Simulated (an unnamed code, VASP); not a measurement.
# SiNi in two plane-wave programs

Wanted: the spread between two codes on one cell, functional and k mesh.

Main program and level: unnamed code; plane waves, with VASP 6.6.1 beside it; single point at PBE and single point at PBE, DFT+U.

## Step 1: Starting point

The structure is orthorhombic, space group Pnma (No. 62). Conventional cell: a = 5.173 Å, b = 3.338 Å, c = 5.605 Å, α = 90.00°, β = 90.00°, γ = 90.00°. Nearest to Ni lie 6 Si at 2.28 to 2.40 Å. Nearest to Si lie 6 Ni at 2.28 to 2.40 Å. Farther neighbours are not listed.

## Step 2: VASP: single point, PBE

With cell and atoms fixed, the geometry can't cause a difference; cores, projectors, grids and the points listed under the comparison can.

Lines of VASP's logs that name or quote its potential files are left out.

The input, INCAR:

```
SYSTEM = SiNi
PREC = Normal
ENCUT = 350
EDIFF = 1E-06
NELM = 150
ISMEAR = 0
SIGMA = 0.05
LREAL = .FALSE.
ALGO = Normal
GGA = PE
NBANDS = 42
ISPIN = 2
MAGMOM = 1 -1 1 -1 0 0 0 0
LASPH = .TRUE.
LMAXMIX = 4
LORBIT = 11
LWAVE = .FALSE.
LCHARG = .FALSE.
KPAR = 2
AMIX = 0.2
BMIX = 1E-04
AMIX_MAG = 0.8
BMIX_MAG = 1E-04
NEDOS = 1200
```

The input, POSCAR:

```
SiNi
1.0
    5.1731000000      0.0000000000      0.0000000000
    0.0000000000      3.3381000000      0.0000000000
    0.0000000000      0.0000000000      5.6049000000
Ni Si
4 4
Direct
    0.9922100000      0.7500000000      0.8124800000
    0.5077900000      0.2500000000      0.3124800000
    0.4922100000      0.7500000000      0.6875200000
    0.0077900000      0.2500000000      0.1875200000
    0.6787200000      0.2500000000      0.9175000000
    0.8212800000      0.7500000000      0.4175000000
    0.1787200000      0.2500000000      0.5825000000
    0.3212800000      0.7500000000      0.0825000000
```

The input, KPOINTS:

```
Automatic mesh
0
Gamma
4 5 3
0 0 0
```

Potentials, in the order of the species: Ni and Si (PBE family, release 64).

Run with:

```bash
> mpirun -np 2 vasp_std
```

Numbers of over 12 decimals in the logs are rounded to 6 here.

The log of the run:

```text
[banner, memory and clock lines left out]
running    2 mpi-ranks, on    1 nodes
 distrk:  each k-point on    1 cores,    2 groups
 distr:  one band on    1 cores,    1 groups

 POSCAR found type information on POSCAR NiSi
 POSCAR found :  2 types and       8 ions
 LDA part: xc-table for (Slater+PW92), standard interpolation
 POSCAR, INCAR and KPOINTS ok, starting setup
 FFT: planning ... GRIDC
 FFT: planning ... GRID_SOFT
 FFT: planning ... GRID
 WAVECAR not read
 entering main loop
       N       E                     dE             d eps       ncg     rms          rms(c)
DAV:   1     0.306632512260E+03    0.30663E+03   -0.18155E+04  3024   0.116E+03
DAV:   2    -0.287935919968E+02   -0.33543E+03   -0.31514E+03  3044   0.285E+02
DAV:   3    -0.535361458298E+02   -0.24743E+02   -0.23802E+02  3500   0.922E+01
DAV:   4    -0.542457930556E+02   -0.70965E+00   -0.70644E+00  3664   0.149E+01
DAV:   5    -0.542678896272E+02   -0.22097E-01   -0.22083E-01  3754   0.252E+00    0.290E+01
DAV:   6    -0.494786389073E+02    0.47893E+01   -0.34849E+01  3656   0.852E+01    0.156E+01
DAV:   7    -0.478065612624E+02    0.16721E+01   -0.59157E+00  3710   0.360E+01    0.814E+00
DAV:   8    -0.477494577500E+02    0.57104E-01   -0.80842E-01  4644   0.984E+00    0.496E+00
DAV:   9    -0.476344400832E+02    0.11502E+00   -0.21502E-01  4124   0.540E+00    0.214E+00
DAV:  10    -0.476368653068E+02   -0.24252E-02   -0.54358E-02  4042   0.429E+00    0.740E-01
DAV:  11    -0.476370028574E+02   -0.13755E-03   -0.58807E-03  3894   0.854E-01    0.364E-01
DAV:  12    -0.476367142312E+02    0.28863E-03   -0.86874E-04  3622   0.413E-01    0.232E-01
DAV:  13    -0.476365066837E+02    0.20755E-03   -0.65306E-04  4024   0.169E-01    0.702E-02
DAV:  14    -0.476365444162E+02   -0.37733E-04   -0.15534E-04  3618   0.104E-01    0.253E-02
DAV:  15    -0.476365506038E+02   -0.61876E-05   -0.99736E-06  3606   0.246E-02    0.202E-02
DAV:  16    -0.476365434359E+02    0.71679E-05   -0.19372E-06  2472   0.162E-02    0.109E-02
DAV:  17    -0.476365391018E+02    0.43342E-05   -0.38984E-06  2966   0.105E-02    0.288E-03
DAV:  18    -0.476365389270E+02    0.17480E-06   -0.33666E-07  1614   0.438E-03
   1 F= -.47636539E+02 E0= -.47634632E+02  d E =-.381464E-02  mag=    -0.0000
```

Parts of OUTCAR (step 2):

```text
ion  position               nearest neighbor table
   1  0.992  0.750  0.812-   8 2.28   7 2.32   7 2.32   6 2.38   5 2.40   5 2.40   3 2.68   3 2.68
                             4 2.69   4 2.69
   2  0.508  0.250  0.312-   7 2.28   8 2.32   8 2.32   5 2.38   6 2.40   6 2.40   4 2.68   4 2.68
                             3 2.69   3 2.69
   3  0.492  0.750  0.688-   6 2.28   5 2.32   5 2.32   8 2.38   7 2.40   7 2.40   1 2.68   1 2.68
                             2 2.69   2 2.69
   4  0.008  0.250  0.188-   5 2.28   6 2.32   6 2.32   7 2.38   8 2.40   8 2.40   2 2.68   2 2.68
                             1 2.69   1 2.69
   5  0.679  0.250  0.917-   4 2.28   3 2.32   3 2.32   2 2.38   1 2.40   1 2.40   8 2.66   8 2.66

  LATTYP: Found a simple orthorhombic cell.
 ALAT       =     3.3381000000
 B/A-ratio  =     1.5497139091
 C/A-ratio  =     1.6790689314

 Subroutine GETGRP returns: Found  8 space group operations
 (whereof  2 operations were pure point group operations)

The static configuration has the point symmetry S_2 .
 The point group associated with its full space group is D_2h.

 Found     18 irreducible k-points:

   k-points           NKPTS =     18   k-points in BZ     NKDIM =     18   number of bands    NBANDS=     42

   dimension x,y,z NGX =    24 NGY =   16 NGZ =   28
   dimension x,y,z NGXF=    48 NGYF=   32 NGZF=   56

   ENCUT  =  350.0 eV  25.72 Ry    5.07 a.u.   7.89  5.09  8.55*2*pi/ulx,y,z

   NELECT =      56.0000    total number of electrons

 k-points in reciprocal lattice and weights: Automatic mesh
   0.00000000  0.00000000  0.00000000       0.017
   0.25000000  0.00000000  0.00000000       0.033
   0.50000000  0.00000000  0.00000000       0.017
   0.00000000  0.20000000  0.00000000       0.033
   0.25000000  0.20000000  0.00000000       0.067
   0.50000000  0.20000000  0.00000000       0.033
   0.00000000  0.40000000  0.00000000       0.033
   0.25000000  0.40000000  0.00000000       0.067
   0.50000000  0.40000000  0.00000000       0.033
[...]
0.25000000  0.40000000  0.33333333       0.133
   0.50000000  0.40000000  0.33333333       0.067

 average (electrostatic) potential at core
       1 -81.6371       2 -81.6371       3 -81.6371       4 -81.6371       5 -79.3415
       6 -79.3415       7 -79.3415       8 -79.3415

 E-fermi :  10.4525

 spin component 1
 k-point     1 :       0.0000    0.0000    0.0000
  band No.  band energies     occupation
    ...
     24       8.4993      1.00000
     25       8.5972      1.00000
     26       9.2799      1.00000
     27       9.4649      1.00000
     28       9.4721      1.00000
     29      11.0045      0.00000
     30      11.6681      0.00000
     31      13.8276      0.00000
     32      14.4947      0.00000
     33      14.6299      0.00000
    ...

 k-point     2 :       0.2500    0.0000    0.0000
  band No.  band energies     occupation
    ...
     24       8.5121      1.00000
     25       8.5221      1.00000
     26       8.9402      1.00000
     27       9.7838      1.00000
     28      10.2020      1.00000
     29      12.2895      0.00000
     30      12.5052      0.00000
     31      13.1700      0.00000
     32      14.4057      0.00000
     33      14.8083      0.00000
    ...

 k-point     3 :       0.5000    0.0000    0.0000
  band No.  band energies     occupation
    ...
     22       8.0780      1.00000
     23       8.4714      1.00000
     24       8.4714      1.00000
     25       8.6034      1.00000
     26       8.6034      1.00000
     27      11.3794      0.00000
     28      11.3794      0.00000
     29      11.6328      0.00000
     30      11.6328      0.00000
     31      14.2203      0.00000
    ...

 k-point     4 :       0.0000    0.2000    0.0000
  band No.  band energies     occupation
    ...
     24       8.5772      1.00000
     25       8.7346      1.00000
     26       9.2559      1.00000
     27       9.3514      1.00000
     28       9.6525      1.00000
     29      10.9504      0.00000
     30      11.4119      0.00000
     31      11.9733      0.00000
     32      12.2751      0.00000
     33      13.3942      0.00000
    ...

 k-point     5 :       0.2500    0.2000    0.0000
  band No.  band energies     occupation
    ...
     24       8.6128      1.00000
     25       8.9237      1.00000
     26       9.0353      1.00000
     27       9.1643      1.00000
     28       9.9422      1.00000
     29      10.7532      0.00000
     30      12.4453      0.00000
     31      12.5026      0.00000
     32      12.8429      0.00000
     33      13.2272      0.00000
    ...

 k-point     6 :       0.5000    0.2000    0.0000
  band No.  band energies     occupation
    ...
     24       8.4943      1.00000
     25       8.8755      1.00000
     26       8.8755      1.00000
     27       9.8592      1.00000
     28       9.8592      1.00000
     29      11.7222      0.00000
     30      11.7222      0.00000
     31      13.0186      0.00000
     32      13.0186      0.00000
     33      13.8365      0.00000
    ...

  Total        1.3427993      0.4923260      1.0774675      0.0000000      0.0000000      0.0000000
  in kB       22.2281645      8.1497681     17.8359675      0.0000000      0.0000000      0.0000000
  external PRESSURE =      16.0713000 kB  Pullay stress =       0.0000000 kB

  energy-cutoff  :      350.00
  volume of cell :       96.79
      direct lattice vectors                 reciprocal lattice vectors
     5.173100000  0.000000000  0.000000000     0.193307688  0.000000000  0.000000000
     0.000000000  3.338100000  0.000000000     0.000000000  0.299571613  0.000000000
     0.000000000  0.000000000  5.604900000     0.000000000  0.000000000  0.178415315

 POSITION                                       TOTAL-FORCE (eV/Angst)
 -----------------------------------------------------------------------------------
      5.13280      2.50357      4.55387        -0.031351      0.000000     -0.054976
      2.62685      0.83452      1.75142         0.031351     -0.000000     -0.054976
      2.54625      2.50357      3.85348        -0.031351     -0.000000      0.054976
      0.04030      0.83452      1.05103         0.031351     -0.000000      0.054976
      3.51109      0.83452      5.14250        -0.013358     -0.000000     -0.010302
      4.24856      2.50357      2.34005         0.013358     -0.000000     -0.010302
      0.92454      0.83452      3.26485        -0.013358     -0.000000      0.010302
      1.66201      2.50357      0.46240         0.013358     -0.000000      0.010302
 -----------------------------------------------------------------------------------
    total drift:                                0.000000      0.000000      0.000000

  FREE ENERGIE OF THE ION-ELECTRON SYSTEM (eV)
  ---------------------------------------------------
  free  energy   TOTEN  =       -47.6365389270 eV

  energy  without entropy=      -47.6327242829  energy(sigma->0) =      -47.63463160

 total charge
# of ion       s       p       d       tot
------------------------------------------
    1        0.498   0.638   8.440   9.576
    2        0.498   0.638   8.440   9.576
    3        0.498   0.638   8.440   9.576
    4        0.498   0.638   8.440   9.576
    5        0.762   0.854   0.000   1.616
    6        0.762   0.854   0.000   1.616
    7        0.762   0.854   0.000   1.616
    8        0.762   0.854   0.000   1.616
--------------------------------------------------
tot          5.042   5.969  33.759  44.770

 magnetization (x)
# of ion       s       p       d       tot
------------------------------------------
    1        0.000   0.000   0.000   0.000
    2       -0.000  -0.000  -0.000  -0.000
    3        0.000   0.000   0.000   0.000
    4       -0.000  -0.000  -0.000  -0.000
    5        0.000   0.000   0.000   0.000
    6       -0.000  -0.000   0.000  -0.000
    7        0.000   0.000   0.000   0.000
    8       -0.000  -0.000   0.000  -0.000
--------------------------------------------------
tot          0.000   0.000   0.000   0.000

[... 1 further part left out ...]
```

The run ends at a pressure of 1.61 GPa, with forces up to 0.063 eV/Å.

(Continued in part 2 of 2.)

[Lines on the potential files, build, host, timing and source positions are cut from VASP's logs without a mark.]

[Logs are printed without paths, hosts, clocks, repeated set-up lines and the standing remarks that a program may print on its own settings, such as how far it seeks lower states.]

[Hosts, paths, dates, database ids (printed as entryN), source tags and the programs' standing remarks are cut or masked in the printed files.]
